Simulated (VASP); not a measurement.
# Ta8O21 (a cell with a defect) in VASP: a series of runs, part 2 of 3

VASP 6.6.1. The steps go on from the part before.

## (4) Single point, PBEsol

Contents of INCAR:

```
SYSTEM = Ta8O21
PREC     = Accurate       ! precision mode
ENCUT    = 520            ! plane-wave cutoff, eV
EDIFF    = 1E-6           ! SCF threshold, eV
ISMEAR   = -1             ! smearing method
SIGMA    = 0.01           ! smearing width, eV
LREAL    = .False.        ! projectors in reciprocal space
LASPH    = .True.         ! aspherical terms in the spheres
NELM     = 120            ! most SCF steps
ALGO     = Normal         ! electronic algorithm
ISIF     = 2              ! what is computed and relaxed
LWAVE    = .False.        ! write WAVECAR
LCHARG   = .False.        ! write CHGCAR
GGA      = PS             ! functional
NELECT   = 216.0        
NBANDS   = 127            ! bands
GGA_COMPAT= .False.
```

Contents of KPOINTS:

```
Automatic mesh
0
Gamma
  1 1 1
  0.25 0.25 0.25
```

Contents of POSCAR:

```
Ta8O21
1.0
    0.0000000000     11.9846651800      3.5696847700
    5.7020527300      0.0000000000      3.5696847700
    5.7020527300     11.9846651800      0.0000000000
Ta O
8 21
Direct
    0.0944992177      0.3964690646      0.7578764512
    0.6026301842      0.9054172617      0.2492697101
    0.4007161334      0.1065605917      0.7372721871
    0.8936054263      0.5997138283      0.2441263163
    0.2217104620      0.2193747041      0.4211446269
    0.7783188273      0.7753878323      0.8650962956
    0.2593509244      0.2476879646      0.0980892657
    0.7533901288      0.7415124589      0.6041511755
    0.3111095579      0.6886689183      0.5664362760
    0.8508318775      0.1479874104      0.0620950032
    0.1792329935      0.8212956891      0.9266906015
    0.7062339333      0.2936123361      0.4161997600
    0.4608750577      0.5407923809      0.1627275952
    0.8827297829      0.1162116446      0.7146929830
    0.0714406257      0.9295889414      0.3061930363
    0.5805965191      0.4199534538      0.8071376187
    0.4729992167      0.1264612786      0.2785183155
    0.8728963190      0.5274970832      0.8819269226
    0.1019410119      0.4295865941      0.1573497529
    0.5701293084      0.8978916340      0.6896224471
    0.1708907684      0.3039225861      0.5920107281
    0.7003954020      0.8306126147      0.0637272382
    0.3278333027      0.1833485292      0.9064504072
    0.8159669376      0.6717913218      0.4180802200
    0.2816658795      0.2761200676      0.7201379940
    0.7238808868      0.7173340471      0.2776218519
    0.2324325360      0.2604995051      0.2574544914
    0.7410465042      0.7669513574      0.7491114377
    0.1111799994      0.8869692013      0.5480697903
```

On the command line:

```
cat potpaw_PBE.64/Ta_pv/POTCAR potpaw_PBE.64/O/POTCAR > POTCAR
mpirun -np 1 vasp_std > vasp.out
```

Wall time 8.8 min (1 thread of Intel Xeon 6975P-C (Granite Rapids), shared host); peak memory 0.93 GiB.

It converged, with:

```yaml
Free_energy: -284.8665 eV
Largest_force: 0.183 eV/Å
```

Forces on the atoms (eV/Å):
```
Ta   0.077  0.107  0.062
Ta   0.017  0.120 -0.003
Ta  -0.159  0.032 -0.019
Ta  -0.154  0.016 -0.010
Ta   0.049 -0.061  0.117
Ta   0.104  0.018 -0.095
Ta  -0.146  0.010 -0.031
Ta  -0.148  0.003 -0.012
O    0.064  0.030  0.004
O    0.036  0.091  0.000
O   -0.061 -0.048 -0.009
O   -0.088 -0.026  0.007
O    0.016  0.001 -0.046
O    0.113 -0.044 -0.015
O   -0.068  0.034  0.003
O   -0.079  0.046  0.000
O    0.061  0.005  0.045
O    0.035 -0.087 -0.052
O    0.127 -0.112  0.023
O    0.129 -0.116 -0.001
O   -0.158 -0.083 -0.040
O   -0.128 -0.117 -0.015
O    0.151  0.101  0.020
O    0.149  0.104  0.011
O    0.044 -0.101  0.023
O    0.056 -0.092 -0.018
O    0.045  0.073 -0.001
O    0.046  0.072  0.004
O   -0.129  0.026  0.047
```

Levels at points of the mesh, in eV from the Fermi level:
```
           k point  band 105  band 106  band 107  band 108  band 109  band 110  band 111  band 112
(0.25, 0.25, 0.25)     -0.90     -0.82     -0.56     -0.33      2.44      2.62      2.81      3.05
```

Caveat: the k points lie up to 1.07 Å⁻¹ apart; the cell carries a net charge on a neutralising background, which shifts energy and pressure; the cell is charged against a uniform background, so pressure and absolute levels hang on convention; the PAW data sets were made with another functional, which shifts forces and pressure a little; spin-orbit coupling is left out, which moves the levels of the heavy elements.

## (5) Single point, PBEsol

INCAR is that of step 4.

KPOINTS is that of step 4.

Contents of POSCAR:

```
Ta8O21
1.0
    0.0000000000     11.9846651800      3.5696847700
    5.7020527300      0.0000000000      3.5696847700
    5.7020527300     11.9846651800      0.0000000000
Ta O
8 21
Direct
    0.0990893437      0.4023328029      0.7526807180
    0.5907438699      0.8933796147      0.2615611254
    0.3898841056      0.0962775899      0.7477186389
    0.8971172699      0.6032600310      0.2407812692
    0.2748607718      0.2722421591      0.3685167347
    0.7182969670      0.7163053382      0.9244578120
    0.2496728882      0.2381262067      0.1076950428
    0.7555909722      0.7442056051      0.6016304233
    0.3472939780      0.6444123569      0.5657719972
    0.8080136390      0.1851768606      0.0698197291
    0.2028011352      0.7898335730      0.9198875505
    0.6760681562      0.3174811986      0.4302048019
    0.3789599319      0.6127503249      0.2179249116
    0.9570554376      0.0371026544      0.6664802814
    0.0768530742      0.9165990732      0.3102491044
    0.5677537410      0.4260740697      0.8094122250
    0.3688073378      0.0244083355      0.3867453509
    0.9693845424      0.6234336940      0.7821666011
    0.0662575218      0.3950538001      0.1942590595
    0.5977128218      0.9263797384      0.6623146194
    0.1958936689      0.3281478420      0.5674946997
    0.6659409447      0.8012255805      0.0962790976
    0.3107871688      0.1696434884      0.9221240372
    0.8230363356      0.6812306644      0.4103013320
    0.2213510224      0.2130974233      0.7794402237
    0.7785456305      0.7719041590      0.2227397471
    0.2384907542      0.2623237757      0.2519657510
    0.7300227219      0.7556151822      0.7602134868
   -0.3924809948      0.3833376104      1.0523858716
```

Potentials or basis: VASP PAW PBE potentials, release 64 (Ta_pv, O).

On the command line:

```
cat potpaw_PBE.64/Ta_pv/POTCAR potpaw_PBE.64/O/POTCAR > POTCAR
mpirun -np 1 vasp_std > vasp.out
```

OUTCAR:

```text
SYSTEM = Ta8O21
   PREC = Accurate
   ENCUT = 520
   EDIFF = 1E-6
   ISMEAR = -1
   LREAL = .False.
   LASPH = .True.
   NELM = 120
   ISIF = 2
   GGA = PS
   NELECT = 216.0

 ion  position               nearest neighbor table
   1  0.099  0.402  0.753-  21 1.82  18 1.89   9 1.92  10 1.93  25 2.03   2 3.51
   2  0.591  0.893  0.262-  22 1.82  17 1.89   9 1.93  10 1.93  26 2.02   1 3.51
   3  0.390  0.096  0.748-  23 1.82  25 1.85  11 1.93  12 1.93  20 2.07   4 3.52
   4  0.897  0.603  0.241-  24 1.82  26 1.86  11 1.93  12 1.93  19 2.07   3 3.52
   5  0.275  0.272  0.369-  17 1.96  27 1.98  29 1.98  13 2.00  14 2.02  21 2.05   6 3.17
   6  0.718  0.716  0.924-  18 1.95  28 1.97  29 1.98  13 1.99  14 2.04  22 2.05   5 3.17
   7  0.250  0.238  0.108-  19 1.81  27 1.86  15 1.92  16 1.93  23 2.08   8 3.53
   8  0.756  0.744  0.602-  20 1.81  28 1.87  15 1.92  16 1.93  24 2.08   7 3.53
   9  0.347  0.644  0.566-   1 1.92   2 1.93
  10  0.808  0.185  0.070-   1 1.93   2 1.93
  11  0.203  0.790  0.920-   4 1.93   3 1.93
  12  0.676  0.317  0.430-   4 1.93   3 1.93
  13  0.379  0.613  0.218-   6 1.99   5 2.00
  14  0.957  0.037  0.666-   5 2.02   6 2.04
[... 13 lines left out ...]
  28  0.730  0.756  0.760-   8 1.87   6 1.97
[... 229 lines left out ...]
      1     -34.9042      2.00000
      2     -34.8878      2.00000
      3     -34.8507      2.00000
      4     -34.8372      2.00000
      5     -34.7886      2.00000
      6     -34.7436      2.00000
[... 481 lines left out ...]
    119       4.3051      0.00000
    120       4.4053      0.00000
 [bands above 120 left out]

------------------------ aborting loop because EDIFF is reached ----------------------------------------

  FORCE on cell =-STRESS in cart. coord.  units (eV):
  Direction    XX          YY          ZZ          XY          YZ          ZX
  --------------------------------------------------------------------------------------
  -------------------------------------------------------------------------------------
  Total       13.6312997     15.9959456      5.5606748     -1.6281991     -0.0123275     -0.0345597
  in kB       44.7642026     52.5295287     18.2608539     -5.3468881     -0.0404827     -0.1134916
  external PRESSURE =      38.5181951 kB  Pullay stress =       0.0000000 kB

 VOLUME and BASIS-vectors are now :
 -----------------------------------------------------------------------------
  energy-cutoff  :      520.00
  volume of cell :      487.88
      direct lattice vectors                 reciprocal lattice vectors
     0.000000000 11.984665180  3.569684770    -0.087687719  0.041719981  0.140068390
     5.702052730  0.000000000  3.569684770     0.087687719 -0.041719981  0.140068390
     5.702052730 11.984665180  0.000000000     0.087687719  0.041719981 -0.140068390

 POSITION                                       TOTAL-FORCE (eV/Angst)
 -----------------------------------------------------------------------------------
      6.58595     10.20818      1.78992         0.003316      0.125455     -0.011284
      6.58553     10.21459      5.29785         0.068769      0.126064      0.050929
      4.81251     13.63379      1.73544        -0.161730      0.019467      0.000140
      4.81277     13.63733      5.35587        -0.160125      0.039328     -0.039037
      3.65364      7.71066      1.95299         0.095793      0.014263     -0.094118
      9.35572     19.68787      5.12108         0.051649     -0.046565      0.108009
[... 21 lines left out ...]
      8.64334     17.85998      5.30326         0.063243      0.090310      0.000179
      2.48452      7.90874      3.53705        -0.137975      0.024810      0.046724
 -----------------------------------------------------------------------------------
    total drift:                               -0.000042      0.001881     -0.000607

  FREE ENERGIE OF THE ION-ELECTRON SYSTEM (eV)
  ---------------------------------------------------
  free  energy   TOTEN  =      -284.8659133299 eV

  energy  without entropy=     -284.8659133299  energy(sigma->0) =     -284.86591333
```

stdout:

```text
POSCAR found type information on POSCAR TaO
 POSCAR found :  2 types and      29 ions
 scaLAPACK will be used
 -----------------------------------------------------------------------------
|                                                                             |
|                                                                             |
|     You have a (more or less) 'large supercell' and for larger cells it     |
|     might be more efficient to use real-space projection operators.         |
|     Therefore, try LREAL= Auto in the INCAR file.                           |
|     Mind: For very accurate calculation, you might also keep the            |
|     reciprocal projection scheme (i.e. LREAL=.FALSE.).                      |
|                                                                             |
 -----------------------------------------------------------------------------

 -----------------------------------------------------------------------------
|                                                                             |
|                                                                             |
|     You enforced a specific xc type in the INCAR file but a different       |
|     I HOPE YOU KNOW WHAT YOU ARE DOING!                                     |
|                                                                             |
 -----------------------------------------------------------------------------

 LDA part: xc-table for (Slater+PW92), standard interpolation
 POSCAR, INCAR and KPOINTS ok, starting setup
 FFT: planning ... GRIDC
 FFT: planning ... GRID_SOFT
 FFT: planning ... GRID
 WAVECAR not read
 entering main loop
 the old and the new charge density differ
 old charge density:   214.00000 new  216.00000
    0.104E+02
```

Run time: 7.9 min. Hardware: 1 thread of Intel Xeon 6975P-C (Granite Rapids), shared host; peak memory 0.93 GiB.

Results:

| Item | Value |
| --- | --- |
| Free energy | -284.8659 eV |
| Largest force | 0.187 eV/Å |

Forces on the atoms (eV/Å):
```
Ta   0.003  0.125 -0.011
Ta   0.069  0.126  0.051
Ta  -0.162  0.019  0.000
Ta  -0.160  0.039 -0.039
Ta   0.096  0.014 -0.094
Ta   0.052 -0.047  0.108
Ta  -0.158 -0.014 -0.009
Ta  -0.157  0.000 -0.029
O    0.034  0.090  0.012
O    0.069  0.031 -0.002
O   -0.092 -0.023  0.017
O   -0.062 -0.045 -0.009
O    0.106 -0.056 -0.005
O    0.019 -0.014 -0.042
O   -0.080  0.047 -0.002
O   -0.073  0.028  0.001
O    0.039 -0.098 -0.048
O    0.071  0.009  0.043
O    0.135 -0.125 -0.002
O    0.132 -0.119  0.022
O   -0.127 -0.114 -0.012
O   -0.162 -0.084 -0.034
O    0.151  0.110  0.013
O    0.150  0.102  0.019
O    0.066 -0.104 -0.018
O    0.055 -0.117  0.024
O    0.061  0.104 -0.001
O    0.063  0.090  0.000
O   -0.138  0.025  0.047
```

Caveat: the k points lie up to 1.07 Å⁻¹ apart; the cell carries a net charge on a neutralising background, which shifts energy and pressure; the cell is charged against a uniform background, so pressure and absolute levels hang on convention; the PAW data sets were made with another functional, which shifts forces and pressure a little; spin-orbit coupling is left out, which moves the levels of the heavy elements.

## (6) Single point, LDA

Contents of INCAR:

```
SYSTEM = Ta8O21
PREC = Accurate
ENCUT = 520
EDIFF = 1E-6
ISMEAR = -1
SIGMA = 0.01
LREAL = .FALSE.
LASPH = .TRUE.
NELM = 120
ALGO = Normal
ISIF = 2
LWAVE = .FALSE.
LCHARG = .TRUE.
GGA = CA
LELF = .TRUE.
LVHAR = .TRUE.
NBANDS = 127
NELECT = 216.0
GGA_COMPAT = .FALSE.
```

KPOINTS is that of step 5.

Contents of POSCAR:

```
Ta8O21
1.0
    0.0000000000     11.9846651800      3.5696847700
    5.7020527300      0.0000000000      3.5696847700
    5.7020527300     11.9846651800      0.0000000000
Ta O
8 21
Direct
    0.0944992500      0.3964691400      0.7578764500
    0.6026302300      0.9054173100      0.2492696900
    0.4007161500      0.1065606400      0.7372721400
    0.8936053700      0.5997138100      0.2441263800
    0.2217103900      0.2193746700      0.4211447200
    0.7783188000      0.7753877900      0.8650963600
    0.2593509800      0.2476879300      0.0980892300
    0.7533901700      0.7415124500      0.6041511600
    0.3111095300      0.6886689400      0.5664363200
    0.8508319400      0.1479873800      0.0620949800
    0.1792329700      0.8212956500      0.9266906500
    0.7062339700      0.2936123600      0.4161997000
    0.4608750500      0.5407923900      0.1627275900
    0.8827297600      0.1162116700      0.7146929900
    0.0714406600      0.9295890000      0.3061929700
    0.5805966300      0.4199534700      0.8071375400
    0.4729991200      0.1264612500      0.2785183800
    0.8728963000      0.5274970200      0.8819269500
    0.1019409800      0.4295866400      0.1573497600
    0.5701292900      0.8978915500      0.6896224600
    0.1708908100      0.3039225700      0.5920106600
    0.7003953800      0.8306126500      0.0637272400
    0.3278332200      0.1833485100      0.9064504600
    0.8159668400      0.6717913200      0.4180802900
    0.2816658600      0.2761199900      0.7201380200
    0.7238808500      0.7173339700      0.2776219000
    0.2324325700      0.2604995100      0.2574544800
    0.7410464800      0.7669512900      0.7491114900
    0.1111800200      0.8869692100      0.5480697700
```

Potentials or basis: VASP PAW LDA potentials, release 64 (Ta_pv, O).

On the command line:

```
cat potpaw_LDA.64/Ta_pv/POTCAR potpaw_LDA.64/O/POTCAR > POTCAR
mpirun -np 1 vasp_std > vasp.out
```

It took 7.4 min on 1 thread of Intel Xeon 6975P-C (Granite Rapids), shared host; peak memory 0.69 GiB.

Results (log left out):

```yaml
Free_energy: -296.8245 eV
Largest_force: 0.226 eV/Å
```

Forces on the atoms (eV/Å):
```
Ta   0.060  0.111  0.041
Ta  -0.007  0.122  0.023
Ta  -0.124  0.047 -0.008
Ta  -0.119  0.030 -0.023
Ta  -0.001 -0.047  0.110
Ta   0.057  0.038 -0.092
Ta  -0.099 -0.020 -0.021
Ta  -0.100 -0.025 -0.024
O   -0.117 -0.088  0.004
O   -0.090 -0.125  0.000
O    0.111  0.093 -0.009
O    0.145  0.059  0.006
O   -0.115  0.083 -0.039
O   -0.185  0.129 -0.013
O    0.131 -0.066  0.003
O    0.123 -0.084  0.000
O    0.042 -0.005 -0.069
O    0.007 -0.107  0.059
O    0.045 -0.083 -0.005
O    0.046 -0.088  0.029
O   -0.077 -0.084 -0.053
O   -0.043 -0.122 -0.008
O    0.067  0.080  0.017
O    0.064  0.083  0.015
O    0.025 -0.065 -0.025
O    0.037 -0.053  0.030
O   -0.016  0.085 -0.025
O   -0.015  0.080  0.026
O    0.149  0.021  0.047
```

Levels at points of the mesh, in eV from the Fermi level:
```
           k point  band 106  band 107  band 108  band 109  band 110  band 111
(0.25, 0.25, 0.25)     -0.76     -0.52     -0.28      2.44      2.62      2.81
```

Caveat: the k points lie up to 1.07 Å⁻¹ apart; the cell carries a net charge on a neutralising background, which shifts energy and pressure; the cell is charged against a uniform background, so pressure and absolute levels hang on convention; spin-orbit coupling is left out, which moves the levels of the heavy elements.

(Continued in part 3 of 3.)
